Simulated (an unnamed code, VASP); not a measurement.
# AlPt: VASP beside the unnamed code, part 2 of 2

One calculation is typed for both programs; each brings its own data sets. How far apart do they land? The cell is taken from a series of runs on this material, whose earlier steps may have relaxed, scaled, displaced or heated it; both programs get it as it stands.

VASP 6.6.1 and the unnamed code.

So far: Starting point; VASP: relaxation of cell and atoms, PBEsol; the unnamed code: relaxation of cell and atoms, PBEsol; Comparison.

## (5) the unnamed code: zone-centre phonons, PBEsol

Level of this step: the unnamed code beside VASP: Kohn-Sham DFT, plane waves, PBEsol (unnamed code).

Second derivatives magnify differences that forces hide, and they need a tight electronic threshold.

The cell is taken from a series of runs on this material, whose earlier steps may have relaxed, scaled, displaced or heated it; both programs get it as it stands.

File input.yaml:

```yaml
crystal:
  lattice:
    - [3.0602009801, 0.0, 0.0]
    - [0.0, 3.0602009801, 0.0]
    - [0.0, 0.0, 3.0602009801]
  atoms:
    - { symbol: Al, position: [0.0, 0.0, 0.0] }
    - { symbol: Pt, position: [0.5, 0.5, 0.5] }
kpoints:
  mp_grid: { grid: [16, 16, 16] }
hamiltonian:
  xc: pbesol
  pseudopotentials: { kind: paw, paw: { folder: soft_1 }, xc_functional: pbe }
scf:
  occupations: { method: methfessel_paxton, width: 0.2 }
output:
  eigenvalues: true
phonons:
  method: dfpt
```

Started as:

```bash
> dft run input.yaml --threads 4 --pin off --max-ram 10240MiB --backend cpu --events-out ev --progress --plain --runs-dir out
```

Numbers of over 12 decimals in the logs are rounded to 6 here.

What it wrote:

```text
[...]
Crystal: 2 atoms, lattice volume = 28.658 Å³
Basis set: ecut = 420 eV, 587 PW (Γ), exchange–correlation on 48×48×48 points (8 copies of the dense FFT grid, shifted against one another)
Bands: 15, of which v1, the nominal top of the filled ones, is band 11 counted from 1 (10 counted from 0)
Symmetry: 48 space group operations
k-points: 405 of 4096 (irreducible under 8 space group operations, time reversal used)
[...]
k mesh reduced under 8 symmetry operations, with k and −k counted as one. Each operation leaves every solved perturbation unchanged. A smaller set is not used because it would not reduce the number of displacements times k-points to solve
  ASR residual: 3.669e-5 → 0.000e0 eV/Å²; symmetrization residual: 5.218e-7 eV/Å²
  ASR residual per site (eV/Å²): 2.00e-6 3.67e-5
  Γ frequencies (cm⁻¹): 0.00 0.00 0.00 223.97 223.97 223.97
  non-analytic LO–TO correction: not included (Born effective charges unavailable; polar crystals: no LO–TO splitting at Γ)
[key lines of the parts left out:]
SCF converged after 8 iterations
Free energy (F): -12911.803575 eV
Fermi energy:    17.445589 eV
```

Wall time 8.1 s (4 threads of Intel Xeon Platinum 8488C (Sapphire Rapids), shared host); peak memory 0.77 GiB.

## (6) VASP: zone-centre phonons, PBEsol

The same cell, functional, mesh and smearing now go to VASP, with its own data sets.

File INCAR:

```
SYSTEM = AlPt
PREC = Accurate
ENCUT = 500
EDIFF = 1E-08
NELM = 120
ISMEAR = 1
SIGMA = 0.2
LREAL = .FALSE.
ALGO = Normal
GGA = PS
NBANDS = 12
LASPH = .TRUE.
LORBIT = 11
LWAVE = .FALSE.
LCHARG = .FALSE.
ISIF = 2
IBRION = 8
GGA_COMPAT = .FALSE.
KPAR = 2
```

File POSCAR:

```
AlPt
1.0
    3.0602009801      0.0000000000      0.0000000000
    0.0000000000      3.0602009801      0.0000000000
    0.0000000000      0.0000000000      3.0602009801
Al Pt
1 1
Direct
    0.0000000000      0.0000000000      0.0000000000
    0.5000000000      0.5000000000      0.5000000000
```

File KPOINTS:

```
Automatic mesh
0
Gamma
16 16 16
0 0 0
```

PAW data sets: Al and Pt (PBE family, release 64).

Started as:

```bash
> mpirun -np 2 vasp_std
```

What it wrote:

```text
[banner, memory and clock lines left out]
running    2 mpi-ranks, on    1 nodes
[...]
[... a notice as in an earlier step ...]

 LDA part: xc-table for (Slater+PW92), standard interpolation
 POSCAR, INCAR and KPOINTS ok, starting setup
[...]
entering main loop
       N       E                     dE             d eps       ncg     rms          rms(c)
DAV:   1     0.419579669399E+02    0.41958E+02   -0.56193E+03  4144   0.874E+02
DAV:   2    -0.122855406743E+02   -0.54244E+02   -0.49778E+02  4532   0.176E+02
DAV:   3    -0.135199266893E+02   -0.12344E+01   -0.12248E+01  4764   0.249E+01
DAV:   4    -0.135265057790E+02   -0.65791E-02   -0.65783E-02  4348   0.223E+00
[...]
DAV:  12    -0.129359381704E+02    0.14444E-06   -0.97299E-08  4440   0.215E-03    0.803E-04
DAV:  13    -0.129359381254E+02    0.44954E-07   -0.16655E-09  2500   0.321E-04    0.875E-05
DAV:  14    -0.129359381291E+02   -0.36919E-08   -0.19338E-10  2232   0.113E-04
   1 F= -.12935938E+02 E0= -.12936383E+02  d E =0.133603E-02
[...]
RMM:   8    -0.591910704379E-02   -0.82512E-07   -0.75931E-08 15694   0.306E-04    0.393E-05
RMM:   9    -0.591914295428E-02   -0.35910E-07   -0.16674E-08 16096   0.769E-05    0.405E-06
RMM:  10    -0.591914895645E-02   -0.60022E-08   -0.40925E-09 16008   0.126E-05    0.436E-06
 first order change of Fermi-energy   0.93560E-05
 force on displaced ion       1 direction 1 :  -4.429   0.000   0.000
 Linear response progress:
  Degree of freedom:   2/  2
       N       E                     dE             d eps       ncg     rms          rms(c)
RMM:   1    -0.249173909419E+00   -0.24917E+00   -0.24229E-01 15876   0.358E+00
RMM:   2    -0.248484317900E+00    0.68959E-03   -0.28344E-03 14885   0.390E-01    0.113E-01
RMM:   3    -0.248439634593E+00    0.44683E-04   -0.19751E-04 16338   0.984E-02    0.611E-02
RMM:   4    -0.248755925263E+00   -0.31629E-03   -0.32458E-04 16028   0.111E-01    0.948E-03
[...]
RMM:  10    -0.248643095879E+00    0.57804E-07    0.71152E-10 17424   0.145E-05    0.204E-06
RMM:  11    -0.248643122503E+00   -0.26624E-07   -0.25600E-09 14807   0.108E-05    0.148E-06
RMM:  12    -0.248643145872E+00   -0.23370E-07   -0.37177E-11 14165   0.111E-05    0.815E-08
 first order change of Fermi-energy   0.14488E-02
 force on displaced ion       2 direction 1 :  -4.427   0.000   0.000
 Linear response finished
```

Hardware: 2 MPI ranks of Intel Xeon Platinum 8375C at 2.90GHz (Ice Lake), shared host.

From OUTCAR (step 6):

```text
  Total       -0.0005236     -0.0005236     -0.0005236      0.0000000     -0.0000000     -0.0000000
  in kB       -0.0292718     -0.0292718     -0.0292718      0.0000000     -0.0000000     -0.0000000
  external PRESSURE =      -0.0292718 kB  Pullay stress =       0.0000000 kB

 POSITION                                       TOTAL-FORCE (eV/Angst)
 -----------------------------------------------------------------------------------
      0.00000      0.00000      0.00000         0.000000      0.000000      0.000000
      1.53010      1.53010      1.53010         0.000000      0.000000      0.000000
 -----------------------------------------------------------------------------------
    total drift:                                0.000000     -0.000000     -0.000000

[... 1 part as in an earlier step ...]

[... 1 further part left out ...]
```

## (7) Comparison

What differs besides the data sets and the points named for the pairs above, as far as they apply: the data sets hold 21 valence electrons in the unnamed code (on its PAW soft_1 files) and 13 in VASP. Total energies have different zeros and are not compared.

The two programs side by side:

| quantity | unnamed code | VASP | difference |
| --- | --- | --- | --- |
| optical mode 1 to 3 (cm⁻¹) | 224.0 | 225.4 | -0.64 % |

Modes are paired by rising frequency, not by their patterns, so a pair may set unlike modes beside each other; they are those without the splitting of longitudinal modes.

## (8) Outcome

* difference in volume (relaxation of cell and atoms, PBEsol): 0.0050 %
* r.m.s. difference of the optical zone-centre modes, each program's sorted by frequency (zone-centre phonons, PBEsol): 1.4 cm⁻¹
* difference in optical mode 1 to 3 (zone-centre phonons, PBEsol): -0.6 %

What this shows: The difference in volume is 0.0050 % (relaxation of cell and atoms, PBEsol), within the 1.2 % picked in this series as the mark of a large difference, as far as the stopping tolerances let one tell. The data sets hold unlike numbers of valence electrons (21 in the unnamed code and 13 in VASP), so part of the differences may come from the potentials. Among the rows given in per cent, the largest difference of the zone-centre phonons, PBEsol pair is in optical mode 1 to 3, -0.6 %. 1 further pair of this series is not shown here. How closely two codes agree says nothing of how well the functional describes the real material.

[Lines on the potential files, build, host, timing and source positions are cut from VASP's logs without a mark.]

[Logs are printed without paths, hosts, clocks, repeated set-up lines and the standing remarks that a program may print on its own settings, such as how far it seeks lower states.]

[Hosts, paths, dates, database ids (printed as entryN), source tags and the programs' standing remarks are cut or masked in the printed files.]

[VASP runs that did not converge can be left out without a line of their own.]
